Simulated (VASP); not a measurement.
# How SCF solver and k-mesh change a VASP run on Moissanite 6O SiC, part 3 of 4

How sensitive are energy, pressure and forces of Moissanite 6O SiC to the SCF solver and k-mesh? The series runs use LDA. The start is a cell from a database of measured crystal structures.

VASP 6.6.1; LDA; plane waves and PAW (Si, C).

So far. Step 8 (SCF solver: AMIX = 0.8): Against the first of the series the energy stays within 0.01 meV an atom; the pressure moves by -0.01 GPa, after 14 cycles in 21 s. Step 9 (SCF solver: IMIX = 1, AMIX = 0.2): Against the first of the series the energy stays within 0.01 meV an atom and the pressure within 0.01 GPa, after 34 cycles in 43 s.

### 11. K-mesh: 2 2 1

This step: LDA; plane waves and PAW (Si, C) (VASP 6.6.1).

The sum over the zone converges with the mesh, fast for insulators and slowly for metals.

INCAR

```
SYSTEM = SiC
PREC = Accurate
ENCUT = 520
EDIFF = 1E-06
NELM = 100
ISMEAR = -1
SIGMA = 0.05
LREAL = .FALSE.
ALGO = Normal
GGA = CA
NBANDS = 36
LORBIT = 11
LWAVE = .FALSE.
LCHARG = .FALSE.
NCORE = 8
ISIF = 2
```

POSCAR

```
SiC
1.0
    1.5389000000     -2.6675000000      0.0000000000
    1.5389000000      2.6675000000      0.0000000000
    0.0000000000      0.0000000000     15.1219000000
Si C
6 6
Direct
    0.1673000000      0.8327000000      0.8580000000
    0.8327000000      0.1673000000      0.3580000000
    0.5007000000      0.4993000000      0.5241000000
    0.4993000000      0.5007000000      0.0241000000
    0.8357000000      0.1643000000      0.6912400000
    0.1643000000      0.8357000000      0.1912400000
    0.4960000000      0.5040000000      0.6503000000
    0.5040000000      0.4960000000      0.1503000000
    0.1600000000      0.8400000000      0.9817000000
    0.8400000000      0.1600000000      0.4817000000
    0.8290000000      0.1710000000      0.8168000000
    0.1710000000      0.8290000000      0.3168000000
```

KPOINTS

```
Automatic mesh
0
Gamma
2 2 1
0 0 0
```

Potentials, in the order of the species: Si and C (PBE family, release 64).

On the command line:

```bash
$ mpirun -np 8 vasp_std
```

The program printed:

```text
[banner, memory and clock lines left out]
running    8 mpi-ranks, on    1 nodes
 distrk:  each k-point on    8 cores,    1 groups
 distr:  one band on    8 cores,    1 groups

 POSCAR found type information on POSCAR SiC
 POSCAR found :  2 types and      12 ions
 [... a notice as in an earlier step ...]

 [... a notice as in an earlier step ...]

 LDA part: xc-table for (Slater(with rela. corr.)+CA(PZ))
 , standard interpolation
 POSCAR, INCAR and KPOINTS ok, starting setup
 FFT: planning ... GRIDC
 FFT: planning ... GRID_SOFT
 FFT: planning ... GRID
 WAVECAR not read
 entering main loop
       N       E                     dE             d eps       ncg     rms          rms(c)
DAV:   1     0.111602225755E+03    0.11160E+03   -0.21579E+04   216   0.119E+03
DAV:   2    -0.930420539527E+02   -0.20464E+03   -0.18757E+03   284   0.204E+02
DAV:   3    -0.106074771829E+03   -0.13033E+02   -0.12832E+02   268   0.482E+01
DAV:   4    -0.106315761411E+03   -0.24099E+00   -0.24047E+00   256   0.727E+00
DAV:   5    -0.106321763568E+03   -0.60022E-02   -0.59959E-02   280   0.106E+00    0.215E+01
DAV:   6    -0.929476386999E+02    0.13374E+02   -0.41989E+01   268   0.231E+01    0.890E+00
DAV:   7    -0.924246589463E+02    0.52298E+00   -0.35181E+00   272   0.685E+00    0.416E+00
DAV:   8    -0.922944297325E+02    0.13023E+00   -0.22376E-01   264   0.195E+00    0.122E+00
DAV:   9    -0.922776428528E+02    0.16787E-01   -0.33774E-02   264   0.765E-01    0.183E-01
DAV:  10    -0.922778167924E+02   -0.17394E-03   -0.20362E-03   260   0.199E-01    0.921E-02
DAV:  11    -0.922778626271E+02   -0.45835E-04   -0.81252E-05   264   0.456E-02    0.391E-02
DAV:  12    -0.922778511929E+02    0.11434E-04   -0.19026E-05   276   0.215E-02    0.183E-02
DAV:  13    -0.922778503644E+02    0.82852E-06   -0.74012E-06   256   0.115E-02
   1 F= -.92277850E+02 E0= -.92277850E+02  d E =-.120328E-06
```

Elapsed: 3.2 s, on 8 MPI ranks of Intel Xeon Platinum 8259CL at 2.50GHz (Skylake/Cascade Lake), shared host; peak memory 0.86 GiB; 17 s of CPU time.

Parts of OUTCAR (step 11):

```text
   k-points           NKPTS =      3   k-points in BZ     NKDIM =      3   number of bands    NBANDS=     36

   NELECT =      48.0000    total number of electrons

 E-fermi :   9.1138

 k-point     1 :       0.0000    0.0000    0.0000
  band No.  band energies     occupation
    ...
     20       7.9304      2.00000
     21       7.9808      2.00000
     22       8.1051      2.00000
     23       8.1777      2.00000
     24       8.3206      2.00000
     25      13.1708      0.00000
     26      13.3172      0.00000
     27      13.7658      0.00000
     28      14.2788      0.00000
     29      14.4632      0.00000
    ...

  Total        6.0334830      3.4787207     -7.5167033      0.0000000      0.0000000      0.0000000
  in kB       77.8623474     44.8930346    -97.0033662      0.0000000      0.0000000      0.0000000
  external PRESSURE =       8.5840053 kB  Pullay stress =       0.0000000 kB

 POSITION                                       TOTAL-FORCE (eV/Angst)
 -----------------------------------------------------------------------------------
      1.53890      1.77495     12.97459         0.000000      0.537111     -0.498279
      1.53890     -1.77495      5.41364         0.000000     -0.537111     -0.498279
      1.53890     -0.00373      7.92539         0.000000     -0.469951     -0.356466
      1.53890      0.00373      0.36444         0.000000      0.469951     -0.356466
      1.53890     -1.79096     10.45286         0.000000      0.687018     -0.260187
      1.53890      1.79096      2.89191         0.000000     -0.687018     -0.260187
      1.53890      0.02134      9.83377         0.000000     -0.620912      0.178315
      1.53890     -0.02134      2.27282         0.000000      0.620912      0.178315
      1.53890      1.81390     14.84517         0.000000     -0.608020      0.777293
      1.53890     -1.81390      7.28422         0.000000      0.608020      0.777293
      1.53890     -1.75522     12.35157         0.000000     -0.548998      0.159323
      1.53890      1.75522      4.79062         0.000000      0.548998      0.159323
 -----------------------------------------------------------------------------------
    total drift:                               -0.000000      0.000000      0.000254

  FREE ENERGIE OF THE ION-ELECTRON SYSTEM (eV)
  ---------------------------------------------------
  free  energy   TOTEN  =       -92.2778503644 eV

  energy  without entropy=      -92.2778502441  energy(sigma->0) =      -92.27785030

[... 7 parts as in an earlier step ...]

[... 6 further parts left out ...]
```

Numbers from this step:

```yaml
scf_cycles: 13
irreducible_k_points: 3
free_energy_toten: -92.2779 eV
fermi_energy: 9.114 eV
pressure: 0.8584 GPa
conduction_bottom_at_k: 0.5, 0.5, 0
least_direct_gap_at_k: 0.5, 0, 0
gap_on_the_k_mesh: 1.601 eV
least_direct_gap_on_the_k_mesh: 2.892 eV
```

The series starts at -7.6898 eV an atom and 0.86 GPa, after 13 cycles in 3.2 s.

### 12. K-mesh: 3 3 1

INCAR is that of step 11.

POSCAR is that of step 11.

KPOINTS

```
Automatic mesh
0
Gamma
3 3 1
0 0 0
```

On the command line:

```bash
$ mpirun -np 8 vasp_std
```

The program printed:

```text
[... set-up lines as in an earlier step ...]
 entering main loop
       N       E                     dE             d eps       ncg     rms          rms(c)
DAV:   1     0.114523608812E+03    0.11452E+03   -0.21839E+04   288   0.120E+03
DAV:   2    -0.982938231890E+02   -0.21282E+03   -0.19528E+03   380   0.208E+02
DAV:   3    -0.110017324910E+03   -0.11724E+02   -0.11638E+02   380   0.465E+01
DAV:   4    -0.110204737793E+03   -0.18741E+00   -0.18693E+00   368   0.667E+00
[...]
DAV:  11    -0.978738705486E+02   -0.24453E-04   -0.50229E-05   352   0.383E-02    0.337E-02
DAV:  12    -0.978738620745E+02    0.84741E-05   -0.11432E-05   332   0.140E-02    0.130E-02
DAV:  13    -0.978738611064E+02    0.96812E-06   -0.48012E-06   320   0.790E-03
   1 F= -.97873861E+02 E0= -.97873861E+02  d E =-.739216E-10
```

It took 3.8 s on 8 MPI ranks; peak memory 0.86 GiB.

OUTCAR, selected parts (step 12):

```text
  Total        1.2476030     -1.3921582     -4.2418268      0.0000000      0.0000000      0.0000000
  in kB       16.1003676    -17.9658592    -54.7409496      0.0000000      0.0000000      0.0000000
  external PRESSURE =     -18.8688137 kB  Pullay stress =       0.0000000 kB

 POSITION                                       TOTAL-FORCE (eV/Angst)
 -----------------------------------------------------------------------------------
      1.53890      1.77495     12.97459         0.000000      0.519120     -0.305020
      1.53890     -1.77495      5.41364         0.000000     -0.519120     -0.305020
      1.53890     -0.00373      7.92539         0.000000     -0.446183     -0.004578
      1.53890      0.00373      0.36444         0.000000      0.446183     -0.004578
      1.53890     -1.79096     10.45286         0.000000      0.661839      0.123075
      1.53890      1.79096      2.89191         0.000000     -0.661839      0.123075
      1.53890      0.02134      9.83377         0.000000     -0.608074     -0.168893
      1.53890     -0.02134      2.27282         0.000000      0.608074     -0.168893
      1.53890      1.81390     14.84517         0.000000     -0.596951      0.453511
      1.53890     -1.81390      7.28422         0.000000      0.596951      0.453511
      1.53890     -1.75522     12.35157         0.000000     -0.531571     -0.098095
      1.53890      1.75522      4.79062         0.000000      0.531571     -0.098095
 -----------------------------------------------------------------------------------
    total drift:                               -0.000000      0.000000     -0.000121

  FREE ENERGIE OF THE ION-ELECTRON SYSTEM (eV)
  ---------------------------------------------------
  free  energy   TOTEN  =       -97.8738611064 eV

  energy  without entropy=      -97.8738611063  energy(sigma->0) =      -97.87386111

[... 1 part as in an earlier step ...]

[... 2 further parts left out ...]
[key lines of the parts left out:]
E-fermi :   9.2607
```

Against the run before the energy moves by -466.33 meV an atom and the pressure by -2.75 GPa, after 13 cycles in 3.8 s.

### 13. K-mesh: 4 4 1

Edit INCAR of step 12 so:

```diff
@@ -14,3 +14,4 @@
 LCHARG = .FALSE.
-NCORE = 8
+KPAR = 2
+NCORE = 4
 ISIF = 2
```

POSCAR is that of step 12.

KPOINTS

```
Automatic mesh
0
Gamma
4 4 1
0 0 0
```

On the command line:

```bash
$ mpirun -np 8 vasp_std
```

The program printed:

```text
[banner, memory and clock lines left out]
running    8 mpi-ranks, on    1 nodes
[...]
[... a notice as in an earlier step ...]

 LDA part: xc-table for (Slater(with rela. corr.)+CA(PZ))
 , standard interpolation
 POSCAR, INCAR and KPOINTS ok, starting setup
[...]
entering main loop
       N       E                     dE             d eps       ncg     rms          rms(c)
DAV:   1     0.111134555049E+03    0.11113E+03   -0.21735E+04   504   0.120E+03
DAV:   2    -0.992188835052E+02   -0.21035E+03   -0.19750E+03   640   0.209E+02
DAV:   3    -0.110672800184E+03   -0.11454E+02   -0.11362E+02   660   0.463E+01
DAV:   4    -0.110856206326E+03   -0.18341E+00   -0.18294E+00   640   0.661E+00
[...]
DAV:  12    -0.990762015999E+02    0.78138E-05   -0.13321E-05   616   0.157E-02    0.135E-02
DAV:  13    -0.990762005698E+02    0.10301E-05   -0.54156E-06   592   0.880E-03    0.221E-03
DAV:  14    -0.990762005423E+02    0.27506E-07   -0.39882E-07   352   0.314E-03
   1 F= -.99076201E+02 E0= -.99076201E+02  d E =-.472210E-08
```

Run time: 6.2 s. Hardware: 8 MPI ranks; peak memory 1.1 GiB; 36 s of CPU time.

OUTCAR, selected parts (step 13):

```text
  Total       -0.0772948     -2.8555094     -2.9319994      0.0000000      0.0000000      0.0000000
  in kB       -0.9974924    -36.8504672    -37.8375731      0.0000000      0.0000000      0.0000000
  external PRESSURE =     -25.2285109 kB  Pullay stress =       0.0000000 kB

 POSITION                                       TOTAL-FORCE (eV/Angst)
 -----------------------------------------------------------------------------------
      1.53890      1.77495     12.97459         0.000000      0.509927     -0.241943
      1.53890     -1.77495      5.41364         0.000000     -0.509927     -0.241943
      1.53890     -0.00373      7.92539         0.000000     -0.443579      0.035817
      1.53890      0.00373      0.36444         0.000000      0.443579      0.035817
      1.53890     -1.79096     10.45286         0.000000      0.651961      0.186449
      1.53890      1.79096      2.89191         0.000000     -0.651961      0.186449
      1.53890      0.02134      9.83377         0.000000     -0.605652     -0.229829
      1.53890     -0.02134      2.27282         0.000000      0.605652     -0.229829
      1.53890      1.81390     14.84517         0.000000     -0.594189      0.432780
      1.53890     -1.81390      7.28422         0.000000      0.594189      0.432780
      1.53890     -1.75522     12.35157         0.000000     -0.521359     -0.183273
      1.53890      1.75522      4.79062         0.000000      0.521359     -0.183273
 -----------------------------------------------------------------------------------
    total drift:                               -0.000000      0.000000      0.000166

  FREE ENERGIE OF THE ION-ELECTRON SYSTEM (eV)
  ---------------------------------------------------
  free  energy   TOTEN  =       -99.0762005423 eV

  energy  without entropy=      -99.0762005376  energy(sigma->0) =      -99.07620054

[... 1 part as in an earlier step ...]

[... 2 further parts left out ...]
[key lines of the parts left out:]
E-fermi :   8.9844
```

Against the run before the energy moves by -100.19 meV an atom and the pressure by -0.64 GPa, after 14 cycles in 6.2 s.

### 14. K-mesh: 6 6 1

Edit INCAR of step 13 so:

```diff
@@ -14,4 +14,4 @@
 LCHARG = .FALSE.
-KPAR = 2
-NCORE = 4
+KPAR = 4
+NCORE = 2
 ISIF = 2
```

POSCAR is that of step 13.

KPOINTS

```
Automatic mesh
0
Gamma
6 6 1
0 0 0
```

On the command line:

```bash
$ mpirun -np 8 vasp_std
```

The program printed:

```text
[banner, memory and clock lines left out]
running    8 mpi-ranks, on    1 nodes
[...]
[... a notice as in an earlier step ...]

 LDA part: xc-table for (Slater(with rela. corr.)+CA(PZ))
 , standard interpolation
 POSCAR, INCAR and KPOINTS ok, starting setup
[...]
entering main loop
       N       E                     dE             d eps       ncg     rms          rms(c)
DAV:   1     0.112014984060E+03    0.11201E+03   -0.21662E+04   936   0.120E+03
DAV:   2    -0.993627019129E+02   -0.21138E+03   -0.19909E+03  1232   0.210E+02
DAV:   3    -0.110830227470E+03   -0.11468E+02   -0.11383E+02  1236   0.461E+01
DAV:   4    -0.111004291648E+03   -0.17406E+00   -0.17365E+00  1184   0.654E+00
[...]
DAV:  12    -0.994187988275E+02    0.78928E-05   -0.10726E-05  1148   0.137E-02    0.127E-02
DAV:  13    -0.994187977714E+02    0.10561E-05   -0.51466E-06  1104   0.811E-03    0.217E-03
DAV:  14    -0.994187977677E+02    0.36962E-08   -0.17792E-07   716   0.213E-03
   1 F= -.99418798E+02 E0= -.99418798E+02  d E =-.172794E-08
```

It took 11 s on 8 MPI ranks; peak memory 1.3 GiB.

From OUTCAR (step 14):

```text
  Total       -0.4175253     -3.2814544     -2.4545299      0.0000000      0.0000000      0.0000000
  in kB       -5.3881806    -42.3473045    -31.6758099      0.0000000      0.0000000      0.0000000
  external PRESSURE =     -26.4704317 kB  Pullay stress =       0.0000000 kB

 POSITION                                       TOTAL-FORCE (eV/Angst)
 -----------------------------------------------------------------------------------
      1.53890      1.77495     12.97459         0.000000      0.506558     -0.214311
      1.53890     -1.77495      5.41364         0.000000     -0.506558     -0.214311
      1.53890     -0.00373      7.92539         0.000000     -0.440333      0.075583
      1.53890      0.00373      0.36444         0.000000      0.440333      0.075583
      1.53890     -1.79096     10.45286         0.000000      0.646703      0.225429
      1.53890      1.79096      2.89191         0.000000     -0.646703      0.225429
      1.53890      0.02134      9.83377         0.000000     -0.605274     -0.276926
      1.53890     -0.02134      2.27282         0.000000      0.605274     -0.276926
      1.53890      1.81390     14.84517         0.000000     -0.593150      0.409817
      1.53890     -1.81390      7.28422         0.000000      0.593150      0.409817
      1.53890     -1.75522     12.35157         0.000000     -0.517256     -0.219592
      1.53890      1.75522      4.79062         0.000000      0.517256     -0.219592
 -----------------------------------------------------------------------------------
    total drift:                               -0.000000      0.000000      0.000047

  FREE ENERGIE OF THE ION-ELECTRON SYSTEM (eV)
  ---------------------------------------------------
  free  energy   TOTEN  =       -99.4187977677 eV

  energy  without entropy=      -99.4187977660  energy(sigma->0) =      -99.41879777

[... 1 part as in an earlier step ...]

[... 2 further parts left out ...]
[key lines of the parts left out:]
E-fermi :   8.9717
```

Against the run before the energy moves by -28.55 meV an atom and the pressure by -0.12 GPa, after 14 cycles in 11 s.

### 15. K-mesh: 7 7 2

Edit INCAR of step 14 so:

```diff
@@ -14,4 +14,3 @@
 LCHARG = .FALSE.
-KPAR = 4
-NCORE = 2
+KPAR = 8
 ISIF = 2
```

POSCAR is that of step 14.

KPOINTS

```
Automatic mesh
0
Gamma
7 7 2
0 0 0
```

On the command line:

```bash
$ mpirun -np 8 vasp_std
```

The program printed:

```text
[... set-up lines as in an earlier step ...]
 entering main loop
       N       E                     dE             d eps       ncg     rms          rms(c)
[... 14 cycles as in an earlier step ...]
   1 F= -.99448007E+02 E0= -.99448007E+02  d E =-.334862E-09
```

Elapsed: 21 s, on 8 MPI ranks; peak memory 2.2 GiB; 2.1 min of CPU time.

Parts of OUTCAR (step 15):

```text
[... 6 parts as in an earlier step ...]

[... 1 further part left out ...]
[key lines of the parts left out:]
E-fermi :   9.0163
```

Against the run before the energy moves by -2.43 meV an atom and the pressure by -0.01 GPa, after 14 cycles in 21 s.

### 16. K-mesh: 10 10 2

INCAR is that of step 15.

POSCAR is that of step 15.

KPOINTS

```
Automatic mesh
0
Gamma
10 10 2
0 0 0
```

On the command line:

```bash
$ mpirun -np 8 vasp_std
```

The program printed:

```text
[... set-up lines as in an earlier step ...]
 entering main loop
       N       E                     dE             d eps       ncg     rms          rms(c)
DAV:   1     0.113079768673E+03    0.11308E+03   -0.21864E+04  4464   0.120E+03
DAV:   2    -0.992140926048E+02   -0.21229E+03   -0.19944E+03  5772   0.209E+02
DAV:   3    -0.110835359633E+03   -0.11621E+02   -0.11540E+02  5864   0.465E+01
DAV:   4    -0.111014521963E+03   -0.17916E+00   -0.17877E+00  5720   0.657E+00
[...]
DAV:  12    -0.994584587541E+02    0.78489E-05   -0.11046E-05  5532   0.142E-02    0.134E-02
DAV:  13    -0.994584576110E+02    0.11431E-05   -0.54868E-06  5216   0.862E-03    0.206E-03
DAV:  14    -0.994584575902E+02    0.20806E-07   -0.24951E-07  3116   0.275E-03
   1 F= -.99458458E+02 E0= -.99458458E+02  d E =-.553673E-09
```

Elapsed: 36 s, on 8 MPI ranks; peak memory 2.8 GiB; 3.8 min of CPU time.

OUTCAR, selected parts (step 16):

```text
  Total       -0.4581861     -3.3370310     -2.3931160      0.0000000      0.0000000      0.0000000
  in kB       -5.9129105    -43.0645224    -30.8832601      0.0000000      0.0000000      0.0000000
  external PRESSURE =     -26.6202310 kB  Pullay stress =       0.0000000 kB

 POSITION                                       TOTAL-FORCE (eV/Angst)
 -----------------------------------------------------------------------------------
      1.53890      1.77495     12.97459         0.000000      0.506374     -0.214489
      1.53890     -1.77495      5.41364         0.000000     -0.506374     -0.214489
      1.53890     -0.00373      7.92539         0.000000     -0.439133      0.090382
      1.53890      0.00373      0.36444         0.000000      0.439133      0.090382
      1.53890     -1.79096     10.45286         0.000000      0.644868      0.222742
      1.53890      1.79096      2.89191         0.000000     -0.644868      0.222742
      1.53890      0.02134      9.83377         0.000000     -0.604373     -0.289296
      1.53890     -0.02134      2.27282         0.000000      0.604373     -0.289296
      1.53890      1.81390     14.84517         0.000000     -0.591730      0.408058
      1.53890     -1.81390      7.28422         0.000000      0.591730      0.408058
      1.53890     -1.75522     12.35157         0.000000     -0.517120     -0.217396
      1.53890      1.75522      4.79062         0.000000      0.517120     -0.217396
 -----------------------------------------------------------------------------------
    total drift:                               -0.000000      0.000000      0.000054

  FREE ENERGIE OF THE ION-ELECTRON SYSTEM (eV)
  ---------------------------------------------------
  free  energy   TOTEN  =       -99.4584575902 eV

  energy  without entropy=      -99.4584575897  energy(sigma->0) =      -99.45845759

[... 1 part as in an earlier step ...]

[... 2 further parts left out ...]
[key lines of the parts left out:]
E-fermi :   8.9690
```

Against the run before the energy moves by -0.87 meV an atom while the pressure stays within 0.01 GPa, after 14 cycles in 36 s.

(Continued in part 4 of 4.)

[Lines on the potential files, build, host, timing and source positions are cut from VASP's logs without a mark.]

[Logs are printed without paths, hosts, clocks, repeated set-up lines and the standing remarks that a program may print on its own settings, such as how far it seeks lower states.]

[Hosts, paths, dates, database ids (printed as entryN), source tags and the programs' standing remarks are cut or masked in the printed files.]

[A measured line is paired with the nearest computed mode of its activity, which favours agreement.]

[In band tables of VASP the shares of atoms and orbitals are scaled to a sum of 1 inside the atoms' spheres.]
